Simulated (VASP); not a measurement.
# A VASP study of ZnCu2SnSe4 (BEEF-vdW): structure first, properties next, part 2 of 3

What structure does ZnCu2SnSe4 take at this level, and what are its properties? The start is a computed cell from the Materials Project.

VASP 6.6.1, plane waves and PAW; the level of theory is named at each step.

Still holding for the runs below: This run has no spin polarisation, although Cu can carry a moment.

So far. Step 2 (Full relaxation (BEEF-vdW)): It ends with a largest force of 0.003 eV/Å and a pressure of 0.03 GPa. The relaxed cell has a = 5.815, c = 11.605 Å (conventional setting).

**3. Second relaxation**

Level of this step: BEEF-vdW, no spin polarisation; plane waves and PAW (Sn_d, Se, Zn, Cu) (VASP).

A relaxation keeps the plane waves of the cell it began with, so it is repeated from the new cell, on a basis made for it.

INCAR

```
SYSTEM = ZnCu2SnSe4
PREC = Accurate
ENCUT = 400
EDIFF = 1E-06
NELM = 100
ISMEAR = -1
SIGMA = 0.05
LREAL = .FALSE.
ALGO = Normal
GGA = BF
LUSE_VDW = .TRUE.
ZAB_VDW = -1.8867
LASPH = .TRUE.
NBANDS = 44
LORBIT = 11
LWAVE = .FALSE.
LCHARG = .FALSE.
KPAR = 4
IBRION = 2
NSW = 60
ISIF = 3
EDIFFG = -0.01
```

POSCAR

```
ZnCu2SnSe4
1.0
   -2.9077151527      2.9077150557      5.8027212485
    2.9077151527     -2.9077150557      5.8027212485
    2.9077150557      2.9077151527     -5.8027212485
Sn Se Zn Cu
1 4 1 2
Direct
    0.5000000000      0.5000000000      0.0000000000
    0.3636323899      0.8885681071      0.9925254317
    0.8960426754      0.3711069582      0.0074745683
    0.1114318929      0.1039573246      0.4750642827
    0.6288930418      0.6363676101      0.5249357173
    0.7500000000      0.2500000000      0.5000000000
    0.0000000000      0.0000000000      0.0000000000
    0.2500000000      0.7500000000      0.5000000000
```

KPOINTS

```
Automatic mesh
0
Gamma
7 7 7
0 0 0
```

Potentials, in the order of the species: Sn_d, Se, Zn and Cu (PBE family, release 64).

Launch:

```
mpirun -np 4 vasp_std
```

Output:

```text
[banner, memory and clock lines left out]
running    4 mpi-ranks, on    1 nodes
 distrk:  each k-point on    1 cores,    4 groups
 distr:  one band on    1 cores,    1 groups

 POSCAR found type information on POSCAR SnSeZnCu
 POSCAR found :  4 types and       8 ions

     **************************************************************************
     Initializing libbeef V0.1.3 with the BEEF-vdW functional.
     **************************************************************************

 [... a notice as in an earlier step ...]

 [... a notice as in an earlier step ...]

 LDA part: xc-table for (Slater+PW92), standard interpolation
 POSCAR, INCAR and KPOINTS ok, starting setup
 FFT: planning ... GRIDC
 FFT: planning ... GRID_SOFT
 FFT: planning ... GRID
 WAVECAR not read
 entering main loop
       N       E                     dE             d eps       ncg     rms          rms(c)
DAV:   1     0.652526755292E+03    0.65253E+03   -0.27426E+04  4584   0.163E+03
DAV:   2     0.917528440400E+02   -0.56077E+03   -0.54556E+03  4596   0.434E+02
DAV:   3    -0.478777851513E+01   -0.96541E+02   -0.94430E+02  5748   0.185E+02
DAV:   4    -0.111004172080E+02   -0.63126E+01   -0.62455E+01  5592   0.468E+01
DAV:   5    -0.113793971511E+02   -0.27898E+00   -0.27848E+00  6452   0.108E+01    0.819E+00
DAV:   6    -0.106710780222E+02    0.70832E+00   -0.58942E+00  7148   0.396E+01    0.559E+00
DAV:   7    -0.103908908476E+02    0.28019E+00   -0.31245E+00  6240   0.362E+01    0.384E+00
DAV:   8    -0.103827408794E+02    0.81500E-02   -0.38469E-01  7136   0.685E+00    0.132E+00
DAV:   9    -0.103816117561E+02    0.11291E-02   -0.77200E-02  6764   0.470E+00    0.411E-01
DAV:  10    -0.103824187734E+02   -0.80702E-03   -0.18085E-02  7064   0.251E+00    0.200E-01
DAV:  11    -0.103826332707E+02   -0.21450E-03   -0.32495E-03  6944   0.148E+00    0.125E-01
DAV:  12    -0.103829259907E+02   -0.29272E-03   -0.76439E-04  6400   0.498E-01    0.476E-02
DAV:  13    -0.103830205327E+02   -0.94542E-04   -0.14860E-04  5004   0.815E-02    0.189E-02
DAV:  14    -0.103830430230E+02   -0.22490E-04   -0.43370E-05  5664   0.926E-02    0.724E-03
DAV:  15    -0.103830439088E+02   -0.88581E-06   -0.56138E-06  5440   0.430E-02
   1 F= -.10383044E+02 E0= -.10382263E+02  d E =-.103830E+02
 curvature:   0.00 expect dE= 0.000E+00 dE for cont linesearch  0.000E+00
 trial: gam= 0.00000 g(F)=  0.656E-06 g(S)=  0.148E-04 ort = 0.000E+00 (trialstep = 0.100E+01)
 search vector abs. value=  0.155E-04
 reached required accuracy - stopping structural energy minimisation
```

It took 8.5 min on 4 MPI ranks of Intel Xeon Platinum 8488C (Sapphire Rapids), shared host; peak memory 4.3 GiB; 34 min of CPU time.

OUTCAR, selected parts (step 3):

```text
  LATTYP: Found a body centered tetragonal cell.
 ALAT       =     5.8154302084
 C/A-ratio  =     1.9956292280

The static configuration has the point symmetry S_4 .

 Found     52 irreducible k-points:

   ENCUT  =  400.0 eV  29.40 Ry    5.42 a.u.  11.60 11.60 11.60*2*pi/ulx,y,z

   NELECT =      72.0000    total number of electrons

 E-fermi :   3.2421

 k-point     1 :       0.0000    0.0000    0.0000
  band No.  band energies     occupation
    ...
     33       1.7520      2.00000
     34       2.8855      1.99840
     35       3.1192      1.84235
     36       3.1192      1.84234
     37       3.1606      1.67241
     38       5.0799      0.00000
     39       5.4701      0.00000
     40       6.5957      0.00000
     41       6.5957      0.00000
     42       7.7033      0.00000
    ...

 k-point     2 :       0.1429    0.0000    0.0000
  band No.  band energies     occupation
    ...
     32       1.6979      2.00000
     33       1.8172      2.00000
     34       2.3648      2.00000
     35       2.9623      1.99261
     36       3.0799      1.92488
     37       3.6918      0.00025
     38       5.3539      0.00000
     39       5.6446      0.00000
     40       6.4295      0.00000
     41       6.4775      0.00000
    ...

Total vdW correction in eV:     13.1514871

  Total       -0.0023707     -0.0023707      0.0494254     -0.0000009     -0.0000000     -0.0000000
  in kB       -0.0193546     -0.0193546      0.4035205     -0.0000075     -0.0000000     -0.0000000
  external PRESSURE =       0.1216038 kB  Pullay stress =       0.0000000 kB

 POSITION                                       TOTAL-FORCE (eV/Angst)
 -----------------------------------------------------------------------------------
      0.00000      0.00000      5.80272         0.000000     -0.000000     -0.000000
      4.41234      1.35962      1.50682         0.000428     -0.001208      0.001326
     -1.50463      1.54810      7.30954        -0.000428      0.001208      0.001326
      1.35962      1.40309     -1.50682        -0.001208     -0.000428     -0.001326
      1.54810      1.50463      4.29590         0.001208      0.000428     -0.001326
     -0.00000      2.90772      2.90136         0.000000     -0.000000     -0.000000
      0.00000      0.00000      0.00000         0.000000     -0.000000     -0.000000
      2.90772      0.00000      2.90136         0.000000     -0.000000     -0.000000
 -----------------------------------------------------------------------------------
    total drift:                                0.000130      0.000129     -0.000007

  FREE ENERGIE OF THE ION-ELECTRON SYSTEM (eV)
  ---------------------------------------------------
  free  energy   TOTEN  =       -10.3830439088 eV

  energy  without entropy=      -10.3814822770  energy(sigma->0) =      -10.38226309

Total vdW correction in eV:     13.1513558

 total charge
# of ion       s       p       d       tot
------------------------------------------
    1        1.168   0.985  10.030  12.183
    2        1.453   2.357   0.038   3.849
    3        1.453   2.357   0.038   3.849
    4        1.453   2.357   0.038   3.849
    5        1.453   2.357   0.038   3.849
    6        0.535   0.392   9.786  10.713
    7        0.352   0.294   9.291   9.937
    8        0.353   0.300   9.291   9.945
--------------------------------------------------
tot          8.221  11.399  38.553  58.173

[... 5 parts as in an earlier step ...]

[... 7 further parts left out ...]
```

Little changed from the start: no atom moved by 0.005 Å and no cell edge by 0.1 %.

Numbers from this step:

| Quantity | Value |
| --- | --- |
| pressure | 0.01216 GPa |
| SCF cycles over all ionic steps | 15 |

It ends with a largest force of 0.002 eV/Å and a pressure of 0.01 GPa. The volume moved by under 0.01 %: the run met its threshold at the first step.

**4. Single point with fields (BEEF-vdW)**

A single point on the relaxed cell gives a clean self-consistent state, with density, ELF and potential written out.

INCAR, as its differences from that of step 3:

```diff
@@ -16,7 +16,5 @@
 LWAVE = .FALSE.
-LCHARG = .FALSE.
-KPAR = 4
-IBRION = 2
-NSW = 60
-ISIF = 3
-EDIFFG = -0.01
+LCHARG = .TRUE.
+ISIF = 2
+LELF = .TRUE.
+LVHAR = .TRUE.
```

POSCAR is that of step 3.

KPOINTS is that of step 3.

Launch:

```
mpirun -np 4 vasp_std
```

Output:

```text
[banner, memory and clock lines left out]
running    4 mpi-ranks, on    1 nodes
 distrk:  each k-point on    4 cores,    1 groups
 distr:  one band on    1 cores,    4 groups

 POSCAR found type information on POSCAR SnSeZnCu
 POSCAR found :  4 types and       8 ions

     **************************************************************************
     Initializing libbeef V0.1.3 with the BEEF-vdW functional.
     **************************************************************************

 [... a notice as in an earlier step ...]

 [... a notice as in an earlier step ...]

 LDA part: xc-table for (Slater+PW92), standard interpolation
 POSCAR, INCAR and KPOINTS ok, starting setup
 FFT: planning ... GRIDC
 FFT: planning ... GRID_SOFT
 FFT: planning ... GRID
 WAVECAR not read
 entering main loop
       N       E                     dE             d eps       ncg     rms          rms(c)
DAV:   1     0.652526755290E+03    0.65253E+03   -0.27426E+04  4584   0.163E+03
DAV:   2     0.917528440396E+02   -0.56077E+03   -0.54556E+03  4596   0.434E+02
DAV:   3    -0.478777851604E+01   -0.96541E+02   -0.94430E+02  5748   0.185E+02
DAV:   4    -0.111004172089E+02   -0.63126E+01   -0.62455E+01  5592   0.468E+01
DAV:   5    -0.113793971522E+02   -0.27898E+00   -0.27848E+00  6452   0.108E+01    0.819E+00
DAV:   6    -0.106710780232E+02    0.70832E+00   -0.58942E+00  7148   0.396E+01    0.559E+00
DAV:   7    -0.103908908486E+02    0.28019E+00   -0.31245E+00  6240   0.362E+01    0.384E+00
DAV:   8    -0.103827408806E+02    0.81500E-02   -0.38469E-01  7136   0.685E+00    0.132E+00
DAV:   9    -0.103816117573E+02    0.11291E-02   -0.77200E-02  6764   0.470E+00    0.411E-01
DAV:  10    -0.103824187745E+02   -0.80702E-03   -0.18085E-02  7064   0.251E+00    0.200E-01
DAV:  11    -0.103826332719E+02   -0.21450E-03   -0.32495E-03  6944   0.148E+00    0.125E-01
DAV:  12    -0.103829259919E+02   -0.29272E-03   -0.76439E-04  6400   0.498E-01    0.476E-02
DAV:  13    -0.103830205339E+02   -0.94542E-04   -0.14860E-04  5004   0.815E-02    0.189E-02
DAV:  14    -0.103830430242E+02   -0.22490E-04   -0.43370E-05  5664   0.926E-02    0.724E-03
DAV:  15    -0.103830439100E+02   -0.88577E-06   -0.56138E-06  5440   0.430E-02
   1 F= -.10383044E+02 E0= -.10382263E+02  d E =-.156163E-02
```

Run time: 5 min. Hardware: 4 MPI ranks; peak memory 1.9 GiB; 20 min of CPU time.

From OUTCAR (step 4):

```text
The static configuration has the point symmetry S_4 .

 Found     52 irreducible k-points:

   NELECT =      72.0000    total number of electrons

 E-fermi :   3.2421

Total vdW correction in eV:     13.1514871

  Total       -0.0023707     -0.0023707      0.0494255     -0.0000009     -0.0000000     -0.0000000
  in kB       -0.0193548     -0.0193548      0.4035209     -0.0000074     -0.0000000     -0.0000000
  external PRESSURE =       0.1216037 kB  Pullay stress =       0.0000000 kB

  FREE ENERGIE OF THE ION-ELECTRON SYSTEM (eV)
  ---------------------------------------------------
  free  energy   TOTEN  =       -10.3830439100 eV

  energy  without entropy=      -10.3814822782  energy(sigma->0) =      -10.38226309

Total vdW correction in eV:     13.1513558

[... 17 parts as in an earlier step ...]
```

This step gave:

- SCF cycles: 15

Valence electrons inside each PAW sphere by angular momentum. Sphere charges, by row:

```
atom  s (e)  p (e)  d (e)  tot (e)
 Sn1  1.168  0.985  10.03    12.18
 Se2  1.453  2.357  0.038    3.849
 Se3  1.453  2.357  0.038    3.849
 Se4  1.453  2.357  0.038    3.849
 Se5  1.453  2.357  0.038    3.849
 Zn6  0.535  0.392  9.786    10.71
 Cu7  0.352  0.294  9.291    9.937
 Cu8  0.353    0.3  9.291    9.945
```

Valence density in the ac plane of the conventional cell at fractional y = 0.500, with atoms of Sn and Zn and Cu within 0.2 Å of it. It is the smooth field of the valence electrons, not physical close to the nuclei.

Ten steps, logarithmic in the rise over the least value, from '0' (0 e/Å³) to '9' (15 e/Å³), each cell a mean:
```
0000136887410000
0000123454211000
0001111111111100
1111100000011111
6421000000001135
9731000000001269
9731000000001258
4321100000011124
1111111000111111
0001111111111100
0000113564211000
0000126997310000
0000125897310000
0000112343211000
0011111111111100
1111110000111111
6421100000001136
9831000000001269
9731000000001258
4311000000001124
1111110000011111
0000111222111000
0000124665310000
0000136897420000
```
Columns run along a (5.8 Å), rows up along c (11.6 Å), edges of the conventional cell, whose origin can differ from the input's. Atoms in or near the plane, at fractional coordinates: Sn at (0.50, 0.00), Zn at (0.00, 0.25), Cu at (0.50, 0.50), Cu at (0.00, 0.75).

Electrostatic potential energy in the ac plane of the conventional cell at fractional y = 0.500, with atoms of Sn and Zn and Cu within 0.2 Å of it. With pseudopotentials it is smooth inside the atoms' cores, unlike the true potential.

Ten even steps from '_' (-49 eV) to '@' (4 eV), each cell a mean:
```
@@@@@@@@%%**________--%%@@@@@@@@
@@@@@@@@@@%%**--::==##@@@@@@@@@@
@@@@@@@@@@@@@@%%%%%%@@@@@@@@@@@@
%%@@@@@@@@@@@@@@@@@@@@@@@@@@@@@@
==++%%@@@@@@@@@@@@@@@@@@@@@@##==
__::**@@@@@@@@@@@@@@@@@@@@%%==__
..--##@@@@@@@@@@@@@@@@@@@@%%==..
**##@@@@@@@@@@@@@@@@@@@@@@@@%%**
@@@@@@@@@@@@@@@@@@@@@@@@@@@@@@@@
@@@@@@@@@@@@@@@@%%@@@@@@@@@@@@@@
@@@@@@@@@@@@##====++%%@@@@@@@@@@
@@@@@@@@@@%%--____::**@@@@@@@@@@
@@@@@@@@@@%%==....--##@@@@@@@@@@
@@@@@@@@@@@@%%****##@@@@@@@@@@@@
@@@@@@@@@@@@@@@@@@@@@@@@@@@@@@@@
%%@@@@@@@@@@@@@@@@@@@@@@@@@@@@%%
####%%@@@@@@@@@@@@@@@@@@@@%%####
%%####@@@@@@@@@@@@@@@@@@@@%%####
######@@@@@@@@@@@@@@@@@@@@%%####
####%%@@@@@@@@@@@@@@@@@@@@@@%%##
@@@@@@@@@@@@@@@@@@@@@@@@@@@@@@@@
@@@@@@@@@@@@%%####%%%%@@@@@@@@@@
@@@@@@@@@@##--____::**%%@@@@@@@@
@@@@@@@@%%++________::%%@@@@@@@@
```
Columns run along a (5.8 Å; values clipped at the 3rd and 97th percentile), rows up along c (11.6 Å), edges of the conventional cell, whose origin can differ from the input's. Atoms in or near the plane, at fractional coordinates: Sn at (0.50, 0.00), Zn at (0.00, 0.25), Cu at (0.50, 0.50), Cu at (0.00, 0.75).

ELF in the ac plane of the conventional cell at fractional y = 0.500, with atoms of Sn and Zn and Cu within 0.2 Å of it. It is the smooth field of the valence electrons, not physical close to the nuclei.

Values, 24 rows by 16 columns, each cell a mean:
```
0.01 0.02 0.06 0.14 0.26 0.35 0.31 0.13 0.13 0.22 0.37 0.30 0.20 0.09 0.04 0.02
0.04 0.09 0.17 0.26 0.33 0.35 0.37 0.35 0.33 0.37 0.35 0.35 0.29 0.21 0.12 0.05
0.11 0.17 0.30 0.40 0.41 0.37 0.31 0.28 0.27 0.29 0.34 0.40 0.41 0.35 0.22 0.13
0.16 0.18 0.26 0.38 0.40 0.31 0.19 0.13 0.12 0.16 0.25 0.37 0.40 0.32 0.21 0.16
0.10 0.14 0.17 0.23 0.24 0.18 0.09 0.04 0.03 0.06 0.13 0.22 0.25 0.19 0.16 0.12
0.01 0.05 0.16 0.16 0.13 0.07 0.03 0.01 0.01 0.02 0.05 0.11 0.16 0.16 0.11 0.01
0.02 0.08 0.17 0.18 0.17 0.11 0.05 0.02 0.01 0.03 0.08 0.15 0.19 0.17 0.13 0.04
0.14 0.16 0.20 0.32 0.37 0.30 0.16 0.07 0.05 0.11 0.24 0.35 0.36 0.25 0.18 0.15
0.14 0.18 0.32 0.49 0.54 0.45 0.27 0.15 0.12 0.20 0.37 0.52 0.54 0.41 0.23 0.15
0.08 0.15 0.32 0.47 0.48 0.37 0.23 0.17 0.16 0.19 0.30 0.45 0.50 0.40 0.22 0.10
0.03 0.06 0.16 0.25 0.26 0.20 0.17 0.12 0.10 0.15 0.18 0.24 0.27 0.20 0.10 0.04
0.01 0.02 0.05 0.10 0.15 0.16 0.11 0.01 0.01 0.05 0.16 0.15 0.12 0.07 0.03 0.01
0.01 0.03 0.07 0.13 0.16 0.16 0.13 0.03 0.02 0.08 0.16 0.16 0.15 0.10 0.04 0.02
0.04 0.09 0.21 0.32 0.32 0.23 0.18 0.15 0.14 0.17 0.20 0.29 0.34 0.27 0.14 0.05
0.11 0.19 0.35 0.50 0.52 0.41 0.25 0.17 0.16 0.20 0.34 0.48 0.52 0.43 0.25 0.13
0.17 0.20 0.32 0.46 0.49 0.40 0.23 0.11 0.09 0.17 0.33 0.46 0.49 0.39 0.24 0.18
0.12 0.17 0.21 0.28 0.28 0.20 0.10 0.04 0.03 0.07 0.16 0.25 0.30 0.24 0.19 0.13
0.03 0.07 0.18 0.18 0.14 0.07 0.03 0.01 0.01 0.02 0.05 0.10 0.17 0.19 0.13 0.02
0.04 0.10 0.19 0.19 0.16 0.09 0.04 0.02 0.01 0.03 0.06 0.12 0.18 0.19 0.15 0.05
0.16 0.19 0.22 0.30 0.30 0.21 0.11 0.06 0.05 0.08 0.16 0.26 0.31 0.26 0.20 0.17
0.16 0.20 0.31 0.40 0.40 0.33 0.24 0.19 0.17 0.21 0.29 0.37 0.41 0.36 0.24 0.17
0.08 0.14 0.25 0.34 0.39 0.38 0.34 0.33 0.33 0.33 0.36 0.39 0.37 0.30 0.19 0.09
0.02 0.05 0.12 0.21 0.32 0.35 0.38 0.29 0.26 0.35 0.37 0.34 0.27 0.16 0.08 0.03
0.01 0.02 0.05 0.13 0.26 0.36 0.27 0.11 0.17 0.16 0.36 0.30 0.20 0.07 0.03 0.01
```
Columns run along a (5.8 Å), rows up along c (11.6 Å), edges of the conventional cell, whose origin can differ from the input's. Atoms in or near the plane, at fractional coordinates: Sn at (0.50, 0.00), Zn at (0.00, 0.25), Cu at (0.50, 0.50), Cu at (0.00, 0.75).

In this run the pressure is 0.01 GPa, small enough to go on.

[end of part 2 of 3]

[Lines on the potential files, build, host, timing and source positions are cut from VASP's logs without a mark.]

[Logs are printed without paths, hosts, clocks, repeated set-up lines and the standing remarks that a program may print on its own settings, such as how far it seeks lower states.]

[Hosts, paths, dates, database ids (printed as entryN), source tags and the programs' standing remarks are cut or masked in the printed files.]

[A measured line is paired with the nearest computed mode of its activity, which favours agreement.]

[In band tables of VASP the shares of atoms and orbitals are scaled to a sum of 1 inside the atoms' spheres.]
